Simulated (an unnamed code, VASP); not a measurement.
**MgTe: VASP beside the unnamed code**

One calculation is typed for both programs; each brings its own data sets and cutoff. How far apart do they land?

Method: plane waves, with VASP 6.6.1 beside it; single point at PBE, dielectric response at PBE and single point at PBE, spin-orbit coupling, in the unnamed code.

### Step 1. Starting point

The structure is hexagonal, space group P6_3mc (No. 186). Conventional cell: a = 4.520 Å, b = 4.520 Å, c = 7.330 Å, α = 90.00°, β = 90.00°, γ = 120.00°. Te has 4 Mg at 2.74 to 2.82 Å nearest. Mg has 4 Te at 2.74 to 2.82 Å nearest. Farther neighbours and most contacts between anions are not listed.

### Step 2. VASP: single point, PBE

With cell and atoms fixed, the geometry can't cause a difference; cores, projectors, grids and the points listed under the comparison can.

Lines of VASP's logs that name or quote its potential files are left out.

The input, INCAR:

```
SYSTEM = MgTe
PREC = Accurate
ENCUT = 400
EDIFF = 1E-07
NELM = 100
ISMEAR = 0
SIGMA = 0.05
LREAL = .FALSE.
ALGO = Normal
GGA = PE
NBANDS = 14
LORBIT = 11
LWAVE = .FALSE.
LCHARG = .FALSE.
KPAR = 4
```

The input, POSCAR:

```
MgTe
1.0
    4.5200000000      0.0000000000      0.0000000000
   -2.2600000000      3.9144348251      0.0000000000
    0.0000000000      0.0000000000      7.3300000000
Te Mg
2 2
Direct
    0.6666666667      0.3333333333      0.8850000000
    0.3333333333      0.6666666667      0.3850000000
    0.6666666667      0.3333333333      0.5000000000
    0.3333333333      0.6666666667      0.0000000000
```

The input, KPOINTS:

```
Automatic mesh
0
Gamma
6 6 3
0 0 0
```

PAW data sets: Te and Mg (PBE family, release 64).

On the command line:

```console
$ mpirun -np 4 vasp_std
```

Numbers of over 12 decimals in the logs are rounded to 6 here.

The program printed:

```text
[banner, memory and clock lines left out]
running    4 mpi-ranks, on    1 nodes
 distrk:  each k-point on    1 cores,    4 groups
 distr:  one band on    1 cores,    1 groups

 POSCAR found type information on POSCAR TeMg
 POSCAR found :  2 types and       4 ions
 LDA part: xc-table for (Slater+PW92), standard interpolation
 POSCAR, INCAR and KPOINTS ok, starting setup
 FFT: planning ... GRIDC
 FFT: planning ... GRID_SOFT
 FFT: planning ... GRID
 WAVECAR not read
 entering main loop
       N       E                     dE             d eps       ncg     rms          rms(c)
DAV:   1     0.475536094128E+02    0.47554E+02   -0.44842E+03   392   0.699E+02
DAV:   2    -0.937176650077E+01   -0.56925E+02   -0.51876E+02   552   0.114E+02
DAV:   3    -0.130386434132E+02   -0.36669E+01   -0.36472E+01   536   0.309E+01
DAV:   4    -0.131038342944E+02   -0.65191E-01   -0.65185E-01   508   0.527E+00
DAV:   5    -0.131047793240E+02   -0.94503E-03   -0.94501E-03   544   0.629E-01    0.416E+00
DAV:   6    -0.127773173803E+02    0.32746E+00   -0.44036E-01   428   0.292E+00    0.286E+00
DAV:   7    -0.127309992107E+02    0.46318E-01   -0.33034E-01   464   0.259E+00    0.127E+00
DAV:   8    -0.127359917910E+02   -0.49926E-02   -0.17705E-02   410   0.716E-01    0.215E-01
DAV:   9    -0.127359699372E+02    0.21854E-04   -0.44279E-04   500   0.140E-01    0.109E-01
DAV:  10    -0.127363019274E+02   -0.33199E-03   -0.55007E-04   416   0.132E-01    0.401E-02
DAV:  11    -0.127362928005E+02    0.91269E-05   -0.24408E-05   488   0.238E-02    0.146E-02
DAV:  12    -0.127362972506E+02   -0.44501E-05   -0.90930E-06   440   0.164E-02    0.663E-03
DAV:  13    -0.127362976611E+02   -0.41055E-06   -0.43756E-07   536   0.366E-03    0.223E-03
DAV:  14    -0.127362977129E+02   -0.51714E-07   -0.36245E-08   322   0.108E-03
   1 F= -.12736298E+02 E0= -.12736298E+02  d E =-.144378E-12
```

Hardware: 4 MPI ranks of Intel Xeon 6975P-C (Granite Rapids), shared host.

OUTCAR, selected parts (step 2):

```text
ion  position               nearest neighbor table
   1  0.667  0.333  0.885-   4 2.74   4 2.74   4 2.74   3 2.82
   2  0.333  0.667  0.385-   3 2.74   3 2.74   3 2.74   4 2.82
   3  0.667  0.333  0.500-   2 2.74   2 2.74   2 2.74   1 2.82
   4  0.333  0.667  0.000-   1 2.74   1 2.74   1 2.74   2 2.82

  LATTYP: Found a hexagonal cell.
 ALAT       =     4.5200000000
 C/A-ratio  =     1.6216814159

 Subroutine GETGRP returns: Found 12 space group operations
 (whereof  6 operations were pure point group operations)

The static configuration has the point symmetry C_3v.
 The point group associated with its full space group is C_6v.

 Found     14 irreducible k-points:

   k-points           NKPTS =     14   k-points in BZ     NKDIM =     14   number of bands    NBANDS=     14

   dimension x,y,z NGX =    30 NGY =   30 NGZ =   48
   dimension x,y,z NGXF=    60 NGYF=   60 NGZF=   96

   ENCUT  =  400.0 eV  29.40 Ry    5.42 a.u.   7.37  7.37 11.95*2*pi/ulx,y,z

   NELECT =      16.0000    total number of electrons

 k-points in reciprocal lattice and weights: Automatic mesh
   0.00000000  0.00000000  0.00000000       0.009
   0.16666667  0.00000000  0.00000000       0.056
   0.33333333 -0.00000000  0.00000000       0.056
   0.50000000 -0.00000000  0.00000000       0.028
   0.16666667  0.16666667  0.00000000       0.056
   0.33333333  0.16666667  0.00000000       0.111
   0.33333333  0.33333333  0.00000000       0.019
   0.00000000  0.00000000  0.33333333       0.019
   0.16666667  0.00000000  0.33333333       0.111
[...]
0.33333333  0.16666667  0.33333333       0.222
   0.33333333  0.33333333  0.33333333       0.037

 average (electrostatic) potential at core
       1 -90.5523       2 -90.5523       3 -38.7236       4 -38.7236

 E-fermi :   2.5237

 k-point     1 :       0.0000    0.0000    0.0000
  band No.  band energies     occupation
    ...
      4       1.6372      2.00000
      5       1.6372      2.00000
      6       2.1411      2.00000
      7       2.1411      2.00000
      8       2.2928      2.00000
      9       4.8452      0.00000
     10       5.1910      0.00000
     11       7.4842      0.00000
     12       7.4842      0.00000
     13       7.8992      0.00000
    ...

 k-point     2 :       0.1667    0.0000    0.0000
  band No.  band energies     occupation
    ...
      4       0.7494      2.00000
      5       1.1895      2.00000
      6       1.3950      2.00000
      7       2.0333      2.00000
      8       2.1518      2.00000
      9       5.7540      0.00000
     10       5.9188      0.00000
     11       7.2457      0.00000
     12       7.7930      0.00000
     13       7.8991      0.00000
    ...

 k-point     3 :       0.3333   -0.0000    0.0000
  band No.  band energies     occupation
    ...
      4      -0.2048      2.00000
      5       0.0253      2.00000
      6       1.0227      2.00000
      7       1.6796      2.00000
      8       1.7966      2.00000
      9       5.5674      0.00000
     10       6.2355      0.00000
     11       6.8604      0.00000
     12       7.9375      0.00000
     13       8.1925      0.00000
    ...

  Total        2.3219086      2.3219086      1.2034500      0.0000000      0.0000000      0.0000000
  in kB       28.6842984     28.6842984     14.8671309      0.0000000      0.0000000      0.0000000
  external PRESSURE =      24.0785759 kB  Pullay stress =       0.0000000 kB

  energy-cutoff  :      400.00
  volume of cell :      129.69
      direct lattice vectors                 reciprocal lattice vectors
     4.520000000  0.000000000  0.000000000     0.221238938  0.127732360  0.000000000
    -2.260000000  3.914434825  0.000000000     0.000000000  0.255464721  0.000000000
     0.000000000  0.000000000  7.330000000     0.000000000  0.000000000  0.136425648

 POSITION                                       TOTAL-FORCE (eV/Angst)
 -----------------------------------------------------------------------------------
      2.26000      1.30481      6.48705         0.000000      0.000000     -0.235287
     -0.00000      2.60962      2.82205         0.000000     -0.000000     -0.235287
      2.26000      1.30481      3.66500        -0.000000      0.000000      0.235287
     -0.00000      2.60962      0.00000         0.000000     -0.000000      0.235287
 -----------------------------------------------------------------------------------
    total drift:                               -0.000000     -0.000000      0.000051

  FREE ENERGIE OF THE ION-ELECTRON SYSTEM (eV)
  ---------------------------------------------------
  free  energy   TOTEN  =       -12.7362977129 eV

  energy  without entropy=      -12.7362977129  energy(sigma->0) =      -12.73629771

 total charge
# of ion       s       p       d       tot
------------------------------------------
    1        1.335   2.175   0.010   3.521
    2        1.335   2.175   0.010   3.521
    3        0.177   0.136   0.026   0.338
    4        0.177   0.136   0.026   0.338
--------------------------------------------------
tot          3.025   4.622   0.073   7.719

[... 3 further parts left out ...]
```

The run ends at a pressure of 2.41 GPa, with forces up to 0.24 eV/Å.

### Step 3. The unnamed code: single point, PBE

The unnamed code runs on its default PAW (the set named soft_2) files.

The same cell, functional, mesh and smearing now go to the unnamed code, which takes its cutoff from its data sets.

The input, input.yaml:

```yaml
crystal:
  lattice:
    - [4.52, 0.0, 0.0]
    - [-2.26, 3.9144348251, 0.0]
    - [0.0, 0.0, 7.33]
  atoms:
    - { symbol: Te, position: [0.6666666667, 0.3333333333, 0.885] }
    - { symbol: Te, position: [0.3333333333, 0.6666666667, 0.385] }
    - { symbol: Mg, position: [0.6666666667, 0.3333333333, 0.5] }
    - { symbol: Mg, position: [0.3333333333, 0.6666666667, 0.0] }
hamiltonian:
  xc: pbe
  pseudopotentials: { kind: paw }
kpoints:
  mp_grid: { grid: [6, 6, 3] }
scf:
  occupations: { method: gaussian, width: 0.05 }
  n_extra_bands: 5
output:
  forces: true
  stress: true
  eigenvalues: true
```

On the command line:

```console
$ dft run input.yaml --threads 2 --pin off --max-ram 4608MiB --backend cpu --events-out ev --progress --plain --runs-dir out
```

The program printed:

```text
scf.n_extra_bands = 5 over 26 filled bands (N_el = 52.0): the run solves 31 bands
Engine: dft, aarch64-unknown-linux-gnu
Pseudopotentials: kind: paw
Pseudopotential: Te, paw, valence charge 16, recommended cutoff 420 eV (normal), Te.paw
Pseudopotential: Mg, paw, valence charge 10, recommended cutoff 420 eV (normal), Mg.paw
Functional definition: PBE
  parameter kappa = 0.804
  parameter beta = 0.066725
  exchange = pbe_x(kappa = kappa, mu = beta*pi^2/3)
  correlation = pbe_c(beta = beta)
Crystal: 4 atoms, lattice volume = 129.691 Å³
Basis set: ecut = 420 eV, 2539 PW (Γ), exchange–correlation on 64×64×100 points (8 copies of the dense FFT grid, shifted against one another)
Bands: 31, of which v1, the nominal top of the filled ones, is band 26 counted from 1 (25 counted from 0)
Symmetry: 12 space group operations
Space group: P63mc (ITA 186), of the structure as read, at distance tolerance 5.1e-5 Å
k-points: 14 of 108 (time reversal used)
Non-local potential: Te, projectors of the file, l = 0: 2, l = 1: 2, l = 2: 2, l = 3: 2
Non-local potential: Mg, projectors of the file, l = 0: 3, l = 1: 2, l = 2: 1
PAW form: soft (Blöchl's): semilocal exchange-correlation on the pseudo side does not see the compensation charge
PAW one-centre angular grid: Te, 590 points (default); XC on 64 Gauss nodes
PAW one-centre angular grid: Mg, 110 points (default); XC on 64 Gauss nodes
Initial density: superposition of atomic densities (neutral atoms: chi_scale 0, normalization atom), corrected by the library's trained network
Initial wavefunctions: pseudopotential atomic-orbital guess
Functional: x = pbe(κ = 0.804, μ = 0.219515), c = pbe(β = 0.066725)
SCF iter   1: F=—  HF=-17810.979253 eV  |F-HF|=—  |Δ(HF+E_count)|=         —  Δρ=7.72e-4  dr2=1.42e-3  ethr=1.77e-3  ⟨swp⟩=8.0  Hψ=2112  notcnv=0
preconditioner: auto → Resta (q_TF=auto, 2.343 Å⁻¹)  ε∞=3.4  [insulator: Δε(μ)=2.552 eV  Ē_g=8.413 eV  σ=0.050 eV  W_gap=1.00  n_scr=22 (ndim 8)  ℏωp=13.0 eV  f_vac=0.097  D(μ)=0.00/eV (n_scr^D=0)  ε∞_Penn≈3.4]
SCF iter   2: F=—  HF=-17810.976829 eV  |F-HF|=—  |Δ(HF+E_count)|=   2.42e-3  Δρ=4.86e-4  dr2=6.51e-4  ethr=2.74e-6  ⟨swp⟩=2.8  Hψ=870  notcnv=0
SCF iter   3: F=—  HF=-17810.976766 eV  |F-HF|=—  |Δ(HF+E_count)|=   6.32e-5  Δρ=2.27e-4  dr2=5.36e-5  ethr=1.25e-6  ⟨swp⟩=3.1  Hψ=753  notcnv=0
SCF iter   4: F=—  HF=-17810.976780 eV  |F-HF|=—  |Δ(HF+E_count)|=   1.37e-5  Δρ=1.02e-4  dr2=1.37e-5  ethr=1.03e-7  ⟨swp⟩=2.0  Hψ=729  notcnv=0
SCF iter   5: F=—  HF=-17810.976779 eV  |F-HF|=—  |Δ(HF+E_count)|=   6.91e-7  Δρ=1.68e-5  dr2=6.35e-7  ethr=2.63e-8  ⟨swp⟩=2.1  Hψ=770  notcnv=0
SCF iter   6: F=-17810.976780 eV  HF=-17810.976780 eV  |F-HF|=2.13e-8  |Δ(HF+E_count)|=   8.21e-7  Δρ=4.45e-6  dr2=3.00e-8  ethr=1.92e-10  ⟨swp⟩=9.6  Hψ=2172  notcnv=0
SCF 1 converged in 6 iterations: F = -17810.976780 eV  dr2 = 3.00e-8
  greatest PAW one-centre occupation: 1.000 electrons in one spin orbital (limit 2), on the Mg atom at site 3 (counted from 0), in its partial waves of l = 0
SCF converged after 6 iterations
Free energy (F): -17810.976780 eV
Harris-Foulkes:  -17810.976780 eV  (|F-HF|=2.13e-8)
Internal energy: -17810.976780 eV  (E = F + TS)
E sigma→0 (E₀):  -17810.976780 eV
Fermi energy:    6.099834 eV
--- Per-component energies (eV) ---
  E_band       = -1316.383114
  E_kinetic    = 514.220471
  E_local      = -6541.923121  (includes V_loc(G=0)·N_el)
  E_nonlocal   = -428.059796
  E_hartree    = 3121.298835
  E_xc         = -307.274140
  E_vxc        = -284.093484  (∫ρ·V_xc dr)
  E_paw        = -9911.332565  (= ΣΔE_a)
  E_vpaw       = -819.137075  (= ΣTr[D̂ρ^β])
  E_aug_tail   = -0.000399  (compensation charges beyond the density's cutoff)
  E_ewald      = -4257.906065
  E_smearing   = -0.000000  (= −TS)
  E_closure    = 0.000000  (closes the sum)
  Σ components = -17810.976780   (vs F -17810.976780, Δ=0.00e0)
--- Forces (eV/Å), atoms counted from 1 ---
  atom   1  Te     0.00000000    -0.00000000    -0.23363611
  atom   2  Te    -0.00000000    -0.00000000    -0.23363611
  atom   3  Mg     0.00000000     0.00000000     0.23361423
  atom   4  Mg     0.00000000    -0.00000000     0.23361423
  max |Σ_I F_I| component: 4.38e-5 eV/Å
--- Stress (GPa, compression-positive) ---
        2.872774       0.000000       0.000000
        0.000000       2.872774      -0.000000
       -0.000000      -0.000000       1.497001
  P = ⅓ Tr σ = 2.4142 GPa (24.142 kbar)
--- Band table (eV; the first three rows and the last of 14) ---
  k-point 0: bands = [... 22 lower, 4.1668, 4.6677, 4.6677, 4.8192, 7.3805, 7.7337, 10.0364, 10.0364, ... 1 higher]
  k-point 1: bands = [... 22 lower, 4.2821, 4.2821, 4.5318, 4.5318, 8.0157, 8.2944, 10.1087, 10.1087, ... 1 higher]
  k-point 2: bands = [... 22 lower, 3.7199, 3.9260, 4.5608, 4.6790, 8.2886, 8.4615, 9.7914, 10.3420, ... 1 higher]
  k-point 13: bands = [... 22 lower, 2.4286, 2.9229, 3.9295, 3.9295, 9.0320, 9.0320, 9.1183, 10.6447, ... 1 higher]
```

Elapsed: 8.2 s, on 2 threads of Arm Neoverse N1, shared host; peak memory 0.31 GiB; 8.7 s of CPU time.

Reading the cycles: dr2 is the Hartree energy of the density residual (eV), the measure of convergence; HF is the Harris–Foulkes estimate of the energy, which meets the free energy F at convergence.

The run ends at a pressure of 2.41 GPa, with forces up to 0.23 eV/Å.

### Step 4. Differences

Known differences besides the PAW data sets themselves: the data sets hold 52 valence electrons in the unnamed code (default PAW (the set named soft_2) files) and 16 in VASP; the cutoff is 420 eV in the unnamed code and 400 eV in VASP; VASP leaves aspherical gradient terms in its spheres out (LASPH is not set), the unnamed code keeps them. Total energies have different zeros and are not compared.

The two programs side by side:

```tsv
quantity	unnamed code	VASP	difference
pressure (GPa)	2.41	2.41	+0.01
gap on the k mesh (eV)	2.561	2.552	+0.009
```

Forces (eV/Å; atoms numbered as in POSCAR):

```tsv
atom	unnamed code x, y, z	VASP x, y, z
Te1	0.000, 0.000, -0.234	0.000, 0.000, -0.235
Te2	0.000, 0.000, -0.234	0.000, 0.000, -0.235
Mg3	0.000, 0.000, 0.234	0.000, 0.000, 0.235
Mg4	0.000, 0.000, 0.234	0.000, 0.000, 0.235
```

The forces differ by 1.0 meV/Å r.m.s., which is 0.7 % of the r.m.s. force of 0.14 eV/Å (both taken over all components). The unnamed code's pressure holds a Pulay correction of 0.01 GPa; VASP's holds none.

### Step 5. Looking for the cause

An all-electron run, which needs no data sets, serves as referee.

```tsv
run	r.m.s. force difference (meV/Å)
as above	0.96
The unnamed code's all-electron LAPW method	0.81
```

The further unnamed-code run took 29 s on 2 threads of Arm Neoverse N1, shared host.

### Step 6. The unnamed code: dielectric response, PBE

The response to a field tests empty states and converges slowly with the mesh.

input.yaml, the sections that differ from step 3:

```yaml
kpoints:
  mp_grid: { grid: [8, 8, 5] }
scf:
  occupations: { method: fixed }
dielectric:
  method: response
# crystal, hamiltonian: as in step 3
# output: removed
```

The program printed:

```text
[...]
Crystal: 4 atoms, lattice volume = 129.691 Å³
Basis set: ecut = 420 eV, 2539 PW (Γ), exchange–correlation on 64×64×100 points (8 copies of the dense FFT grid, shifted against one another)
Bands: 32, of which v1, the nominal top of the filled ones, is band 26 counted from 1 (25 counted from 0)
Symmetry: 12 space group operations
k-points: 93 of 320 (irreducible under 2 space group operations, time reversal used)
[...]
-0.00000   -1.87155   -0.00000
[...]
site 2:
[...]
0.00000    0.00000    1.95090
    site 3:
         1.87155    0.00000   -0.00000
        -0.00000    1.87155    0.00000
         0.00000    0.00000    1.95090
  Z* charge neutrality: 3.554e-3 e pre-enforcement
  solved inside a basis spanned on kpoints, on 8×8×6 k-points, its susceptibility summed on 12×12×6: ε∞ is read to err by 2.3e-2, Z* by 1.9e-2 e (field_mesh: kpoints solves on kpoints); Z* is corrected for what the basis lacks
[key lines of the parts left out:]
SCF converged after 9 iterations
Free energy (F): -17810.979539 eV
Fermi energy:    4.817902 eV
```

The job ended after 4.6 min (2 threads; peak memory 1.6 GiB; 8.6 min of CPU time).

### Step 7. VASP: dielectric response, PBE

The same cell, functional and mesh now go to VASP, with its own data sets and cutoff.

The input, INCAR:

```
SYSTEM = MgTe
PREC = Accurate
ENCUT = 400
EDIFF = 1E-08
NELM = 100
ISMEAR = 0
SIGMA = 0.01
LREAL = .FALSE.
ALGO = Normal
GGA = PE
NBANDS = 14
LWAVE = .FALSE.
LCHARG = .FALSE.
KPAR = 4
LEPSILON = .TRUE.
```

POSCAR is that of step 2.

The input, KPOINTS:

```
Automatic mesh
0
Gamma
8 8 5
0 0 0
```

On the command line:

```console
$ mpirun -np 4 vasp_std
```

The program printed:

```text
[... set-up lines as in an earlier step ...]
 entering main loop
       N       E                     dE             d eps       ncg     rms          rms(c)
DAV:   1     0.491706714913E+02    0.49171E+02   -0.45801E+03   840   0.708E+02
DAV:   2    -0.909262083789E+01   -0.58263E+02   -0.53886E+02  1192   0.113E+02
DAV:   3    -0.130299174469E+02   -0.39373E+01   -0.39213E+01  1122   0.328E+01
DAV:   4    -0.131059813269E+02   -0.76064E-01   -0.76059E-01  1138   0.561E+00
[...]
DAV:  15    -0.127391089610E+02   -0.18919E-07   -0.29123E-08   978   0.847E-04    0.255E-04
DAV:  16    -0.127391089742E+02   -0.13203E-07   -0.28741E-09   672   0.261E-04    0.871E-05
DAV:  17    -0.127391089819E+02   -0.76694E-08   -0.28666E-10   510   0.108E-04
   1 F= -.12739109E+02 E0= -.12739109E+02  d E =-.267862E-29
 Linear response reoptimize wavefunctions to high precision
DAV:   1    -0.127391089811E+02    0.75920E-09   -0.25472E-11   594   0.380E-05
DAV:   2    -0.127391089812E+02   -0.36721E-10   -0.28255E-12   468   0.164E-05
 Linear response G [H, r] |phi>, progress :
  Direction:   1
[...]
RMM:  12    -0.181490776431E+01   -0.17542E-05   -0.43443E-07  4439   0.114E-04    0.455E-05
RMM:  13    -0.181490537063E+01    0.23937E-05   -0.11408E-07  3325   0.580E-05    0.878E-06
 change of polarisation eV/A/(eV/A) component  2 :    -0.579     3.203     0.000
 dielectric tensor                  component  2 :    -0.807     5.468     0.000
 Linear response to external field, progress :
  Direction:   3
       N       E                     dE             d eps       ncg     rms          rms(c)
RMM:   1    -0.181918390791E+01   -0.18192E+01   -0.53503E+00  1665   0.390E+00
RMM:   2    -0.183199505440E+01   -0.12811E-01   -0.29958E-02  1458   0.746E-01    0.296E+00
RMM:   3    -0.172437465462E+01    0.10762E+00   -0.14362E-01  1370   0.156E+00    0.154E+00
RMM:   4    -0.181202074487E+01   -0.87646E-01   -0.15973E-01  1374   0.169E+00    0.271E-01
[...]
RMM:  12    -0.187973638163E+01   -0.21514E-05   -0.50158E-08  1330   0.117E-04    0.417E-05
RMM:  13    -0.187973405374E+01    0.23279E-05   -0.60898E-08   968   0.549E-05    0.108E-05
RMM:  14    -0.187973381733E+01    0.23641E-06   -0.55826E-09   731   0.579E-05    0.321E-06
 change of polarisation eV/A/(eV/A) component  3 :    -0.315    -0.349     3.321
 dielectric tensor                  component  3 :    -0.440    -0.487     5.633
 Born effective charges drift removed
```

From OUTCAR (step 7):

```text
  Total        2.3149890      2.3149890      1.2009663      0.0000000     -0.0000000      0.0000000
  in kB       28.5988146     28.5988146     14.8364475      0.0000000     -0.0000000      0.0000000
  external PRESSURE =      24.0113589 kB  Pullay stress =       0.0000000 kB

 POSITION                                       TOTAL-FORCE (eV/Angst)
 -----------------------------------------------------------------------------------
      2.26000      1.30481      6.48705        -0.000000      0.000000     -0.234991
     -0.00000      2.60962      2.82205         0.000000      0.000000     -0.234991
      2.26000      1.30481      3.66500         0.000000      0.000000      0.234991
     -0.00000      2.60962      0.00000        -0.000000      0.000000      0.234991
 -----------------------------------------------------------------------------------
    total drift:                               -0.000000     -0.000000      0.000069

 MACROSCOPIC STATIC DIELECTRIC TENSOR (including local field effects in DFT)
 ------------------------------------------------------
           5.468332    -0.000000     0.000000
          -0.000000     5.468332     0.000000
           0.000000     0.000000     5.633126
 ------------------------------------------------------

[... 1 part as in an earlier step ...]

[... 1 further part left out ...]
```

Energies printed during the response cycles are not total energies of the cell.

[end of part 1 of 2]

[Lines on the potential files, build, host, timing and source positions are cut from VASP's logs without a mark.]

[Logs are printed without paths, hosts, clocks, repeated set-up lines and the standing remarks that a program may print on its own settings, such as how far it seeks lower states.]

[Hosts, paths, dates, database ids (printed as entryN), source tags and the programs' standing remarks are cut or masked in the printed files.]
